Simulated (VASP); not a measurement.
# Li2CeGe (P6_3/mmc) in VASP: equation of state, part 2 of 2

VASP 6.6.1. Earlier steps stand in the parts before.

**6. Equation of state, PBE, collinear spin, ferromagnetic start, 19.17 Å³/atom (volume scaled by 1.04)**

The input, INCAR:

```
SYSTEM = Li2CeGe
ALGO = Normal
EDIFF = 1E-7
ENCUT = 520
GGA = PE
ISIF = 2
ISMEAR = -1
ISPIN = 2
LASPH = .TRUE.
LCHARG = .FALSE.
LMAXMIX = 6
LORBIT = 11
LREAL = .FALSE.
LWAVE = .FALSE.
MAGMOM = 1 1 0 0 0 0 0 0
NBANDS = 46
NELM = 120
PREC = Accurate
SIGMA = 0.05
```

The input, KPOINTS:

```
k-points
0
G
  7 7 4
  0 0 0
```

The input, POSCAR:

```
Li2CeGe
1.0
    4.8500546058      0.0000000000      0.0000000000
   -2.4250273029      4.2002704984      0.0000000000
    0.0000000000      0.0000000000      7.5297135575
Ce Ge Li
2 2 4
Direct
    0.0000000000      0.0000000000      0.5000000000
    0.0000000000      0.0000000000      0.0000000000
    0.6666666667      0.3333333333      0.2500000000
    0.3333333333      0.6666666667      0.7500000000
    0.3333333333      0.6666666667      0.1052220000
    0.6666666667      0.3333333333      0.6052220000
    0.6666666667      0.3333333333      0.8947780000
    0.3333333333      0.6666666667      0.3947780000
```

Potentials or basis: VASP PAW PBE potentials, release 64 (Ce, Ge_d, Li_sv).

Started as:

```sh
$ cat potpaw_PBE.64/Ce/POTCAR potpaw_PBE.64/Ge_d/POTCAR potpaw_PBE.64/Li_sv/POTCAR > POTCAR
$ mpirun -np 1 vasp_std > vasp.out
```

It took 7.1 min on 1 thread of Intel Xeon Platinum 8488C (Sapphire Rapids), shared host; peak memory 0.48 GiB.

It converged, with:

* Free energy: -30.4784 eV
* Largest force: 0.051 eV/Å
* Band gap on the k mesh: none (metal or under the smearing width)
* Net moment: 2.97 μB per cell
* Site moments: Ce +1.17; Ge -0.03; Li +0.01 μB
* Valence electrons inside the program's atomic spheres: Ce 9.68; Ge 12.26; Li 2.11

Caveat: the cutoff is under 1.25 times the usual one of these potentials, so pressure, stress and relaxed cells hold a basis-set (Pulay) error; the magnetic or orbital state may not be the lowest; spin-orbit coupling is left out, which moves the levels of the heavy elements; without U or exact exchange the f levels are misplaced, which can close gaps and shift moments and volumes.

**7. Equation of state, PBE, collinear spin, ferromagnetic start, 19.54 Å³/atom (volume scaled by 1.06)**

The input, INCAR:

```
PREC = Accurate ; ENCUT = 520
EDIFF = 1E-7 ; ISMEAR = -1
SIGMA = 0.05 ; LREAL = F
LASPH = T ; NELM = 150
ALGO = Normal ; ISIF = 2
LWAVE = F ; LCHARG = F
ISPIN = 2 ; MAGMOM = 1 1 0 0 0 0 0 0
LORBIT = 11 ; LMAXMIX = 6
GGA = PE ; NBANDS = 46
```

The input, KPOINTS:

```
Automatic mesh
0
Gamma
  7 7 4
```

Changes to POSCAR since step 6:

```diff
@@ -2,5 +2,5 @@
 1.0
-    4.8500546058      0.0000000000      0.0000000000
-   -2.4250273029      4.2002704984      0.0000000000
-    0.0000000000      0.0000000000      7.5297135575
+    4.8809475063      0.0000000000      0.0000000000
+   -2.4404737531      4.2270245350      0.0000000000
+    0.0000000000      0.0000000000      7.5776748095
 Ce Ge Li
```

Potentials or basis: VASP PAW PBE potentials, release 64 (Ce, Ge_d, Li_sv).

Started as:

```sh
$ cat potpaw_PBE.64/Ce/POTCAR potpaw_PBE.64/Ge_d/POTCAR potpaw_PBE.64/Li_sv/POTCAR > POTCAR
$ mpirun -np 1 vasp_std > vasp.out
```

OUTCAR:

```text
PREC = Accurate
   ENCUT = 520
   EDIFF = 1E-7
   ISMEAR = -1
   LREAL = F
   LASPH = T
   NELM = 150
   ISIF = 2
   ISPIN = 2
   LORBIT = 11
   GGA = PE

 Found     24 irreducible k-points:

 Following reciprocal coordinates:
            Coordinates               Weight
  0.000000  0.000000  0.000000      1.000000
  0.142857  0.000000  0.000000      6.000000
  0.285714  0.000000  0.000000      6.000000
  0.428571  0.000000  0.000000      6.000000
  0.142857  0.142857  0.000000      6.000000
  0.285714  0.142857  0.000000     12.000000
   k-points           NKPTS =     24   k-points in BZ     NKDIM =     24   number of bands    NBANDS=     46
   number of dos      NEDOS =    301   number of ions     NIONS =      8
   total plane-waves  NPLWV =  72576
   dimension x,y,z NGX =    36 NGY =   36 NGZ =   56
   dimension x,y,z NGXF=    72 NGYF=   72 NGZF=  112
   ions per type =               2   2   4
   NGX,Y,Z   is equivalent  to a cutoff of  12.26, 12.26, 12.29 a.u.
   NGXF,Y,Z  is equivalent  to a cutoff of  24.52, 24.52, 24.57 a.u.
 SYSTEM =  unknown system
   PREC   = accura    normal or accurate (medium, high low for compatibility)
   ISTART =      0    job   : 0-new  1-cont  2-samecut
   ICHARG =      2    charge: 1-file 2-atom 10-const
   ISPIN  =      2    spin polarized calculation?
   LNONCOLLINEAR =      F non collinear calculations
   LSORBIT =      F    spin-orbit coupling
   LASPH  =      T    aspherical Exc in radial PAW
   ENCUT  =  520.0 eV  38.22 Ry    6.18 a.u.   9.08  9.08 14.09*2*pi/ulx,y,z
   NELM   =    150;   NELMIN=  2; NELMDL= -5     # of ELM steps
   EDIFF  = 0.1E-06   stopping-criterion for ELM
   LREAL  =      F    real-space projection
   EDIFFG = 0.1E-05   stopping-criterion for IOM
   NSW    =      0    number of steps for IOM
   IBRION =     -1    ionic relax: 0-MD 1-quasi-New 2-CG
   NFREE  =      0    steps in history (QN), initial steepest desc. (CG)
   ISIF   =      2    stress and relaxation
   ISYM   =      2    0-nonsym 1-usesym 2-fastsym
[... 337 lines left out ...]
      1     -41.2090      1.00000
      2     -41.2035      1.00000
      3     -41.1309      1.00000
      4     -41.1254      1.00000
      5     -28.8076      1.00000
      6     -28.7638      1.00000
[... 271 lines left out ...]
     43       6.9303      0.00000
     44       6.9363      0.00000

 [... further k-points ...]

 [bands above 44 left out]

------------------------ aborting loop because EDIFF is reached ----------------------------------------

  FORCE on cell =-STRESS in cart. coord.  units (eV):
  Direction    XX          YY          ZZ          XY          YZ          ZX
  --------------------------------------------------------------------------------------
  -------------------------------------------------------------------------------------
  Total       -2.2130287     -2.2130287     -2.4054423     -0.0000000     -0.0000000      0.0000000
  in kB      -22.6789399    -22.6789399    -24.6507791     -0.0000000     -0.0000000      0.0000000
  external PRESSURE =     -23.3362197 kB  Pullay stress =       0.0000000 kB

 VOLUME and BASIS-vectors are now :
 -----------------------------------------------------------------------------
  energy-cutoff  :      520.00
  volume of cell :      156.34
      direct lattice vectors                 reciprocal lattice vectors
     4.880947506  0.000000000  0.000000000     0.204878253  0.118286515  0.000000000
    -2.440473753  4.227024535  0.000000000     0.000000000  0.236573029  0.000000000
     0.000000000  0.000000000  7.577674810     0.000000000  0.000000000  0.131966603

 POSITION                                       TOTAL-FORCE (eV/Angst)
 -----------------------------------------------------------------------------------
      0.00000      0.00000      3.78884        -0.000000      0.000000      0.000000
      0.00000      0.00000      0.00000        -0.000000      0.000000      0.000000
      2.44047      1.40901      1.89442        -0.000000      0.000000      0.000000
     -0.00000      2.81802      5.68326         0.000000      0.000000      0.000000
     -0.00000      2.81802      0.79734        -0.000000     -0.000000     -0.068893
      2.44047      1.40901      4.58618         0.000000      0.000000     -0.068893
      2.44047      1.40901      6.78034         0.000000      0.000000      0.068893
     -0.00000      2.81802      2.99150        -0.000000     -0.000000      0.068893
 -----------------------------------------------------------------------------------
    total drift:                                0.000000      0.000000     -0.000000

  FREE ENERGIE OF THE ION-ELECTRON SYSTEM (eV)
  ---------------------------------------------------
  free  energy   TOTEN  =       -30.4449513276 eV

  energy  without entropy=      -30.3467027951  energy(sigma->0) =      -30.39582706

 total charge

# of ion       s       p       d       f       tot
--------------------------------------------------
    1        2.052   5.659   0.840   1.118   9.669
    2        2.052   5.659   0.840   1.118   9.669
    3        1.108   1.168   9.974   0.000  12.250
    4        1.108   1.168   9.974   0.000  12.250
    5        2.036   0.074   0.000   0.000   2.110
    6        2.036   0.074   0.000   0.000   2.110
    7        2.036   0.074   0.000   0.000   2.110
    8        2.036   0.074   0.000   0.000   2.110
--------------------------------------------------
tot         14.466  13.950  21.628   2.235  52.279

 magnetization (x)

# of ion       s       p       d       f       tot
--------------------------------------------------
    1        0.003  -0.003   0.181   1.004   1.185
    2        0.003  -0.003   0.181   1.004   1.185
    3       -0.005  -0.032   0.008   0.000  -0.029
    4       -0.005  -0.032   0.008   0.000  -0.029
    5        0.003   0.005   0.000   0.000   0.008
    6        0.003   0.005   0.000   0.000   0.008
    7        0.003   0.005   0.000   0.000   0.008
    8        0.003   0.005   0.000   0.000   0.008
--------------------------------------------------
tot          0.007  -0.049   0.379   2.008   2.344
```

OSZICAR:

```text
N       E                     dE             d eps       ncg     rms          rms(c)
DAV:   1     0.687763568963E+03    0.68776E+03   -0.27161E+04  4960   0.237E+03
DAV:   2     0.140456273567E+03   -0.54731E+03   -0.49105E+03  5102   0.614E+02
[... 15 lines left out ...]
DAV:  18    -0.304449415314E+02   -0.36957E-04   -0.10361E-04  6622   0.440E-02    0.186E-02
DAV:  19    -0.304449482185E+02   -0.66871E-05   -0.30833E-05  7330   0.184E-02    0.807E-03
DAV:  20    -0.304449507576E+02   -0.25390E-05   -0.45729E-06  6202   0.779E-03    0.600E-03
DAV:  21    -0.304449515754E+02   -0.81788E-06   -0.34981E-06  6006   0.588E-03    0.295E-03
DAV:  22    -0.304449514263E+02    0.14916E-06   -0.46663E-07  5574   0.262E-03    0.103E-03
DAV:  23    -0.304449513276E+02    0.98647E-07   -0.76362E-08  3598   0.121E-03
   1 F= -.30444951E+02 E0= -.30395827E+02  d E =-.982485E-01  mag=     3.0242
```

stdout:

```text
POSCAR found type information on POSCAR CeGeLi
 POSCAR found :  3 types and       8 ions
 scaLAPACK will be used
 LDA part: xc-table for (Slater+PW92), standard interpolation
 POSCAR, INCAR and KPOINTS ok, starting setup
 FFT: planning ... GRIDC
 FFT: planning ... GRID_SOFT
 FFT: planning ... GRID
 WAVECAR not read
 entering main loop
```

It took 7.2 min on 1 thread of Intel Xeon Platinum 8488C (Sapphire Rapids), shared host; peak memory 0.48 GiB.

Results:

```
Free energy                                           : -30.4450 eV
Largest force                                         : 0.069 eV/Å
Band gap on the k mesh                                : none (metal or under the smearing width)
Net moment                                            : 3.02 μB per cell
Site moments                                          : Ce +1.19; Ge -0.03; Li +0.01 μB
Valence electrons inside the program's atomic spheres : Ce 9.67; Ge 12.25; Li 2.11
```

Caveat: the cutoff is under 1.25 times the usual one of these potentials, so pressure, stress and relaxed cells hold a basis-set (Pulay) error; the magnetic or orbital state may not be the lowest; spin-orbit coupling is left out, which moves the levels of the heavy elements; without U or exact exchange the f levels are misplaced, which can close gaps and shift moments and volumes.

**8. Equation of state, PBE, collinear spin, ferromagnetic start**

No new run: the results of the series are fitted here.

What came out:

```
Equilibrium volume                        : 18.51 Å³/atom
Bulk modulus at fixed shape and positions : 45 GPa
Pressure derivative of the bulk modulus   : 4.3
```

Energy against volume, from the lowest point:
| volume (Å³/atom) | energy (meV/atom) |
| --- | --- |
| 17.330 | 11.83 |
| 17.699 | 5.37 |
| 18.068 | 1.52 |
| 18.437 | 0.00 |
| 18.805 | 0.58 |
| 19.174 | 3.06 |
| 19.543 | 7.24 |

Caveat: the cutoff is under 1.25 times the usual one of these potentials, so pressure, stress and relaxed cells hold a basis-set (Pulay) error; the magnetic or orbital state may not be the lowest; the cell was scaled at fixed shape and fractional positions, which overstates the stiffness of a crystal with free parameters, most of all of layers and chains; spin-orbit coupling is left out, which moves the levels of the heavy elements; without U or exact exchange the f levels are misplaced, which can close gaps and shift moments and volumes. The state reached can hang on the start; a lower one may exist.
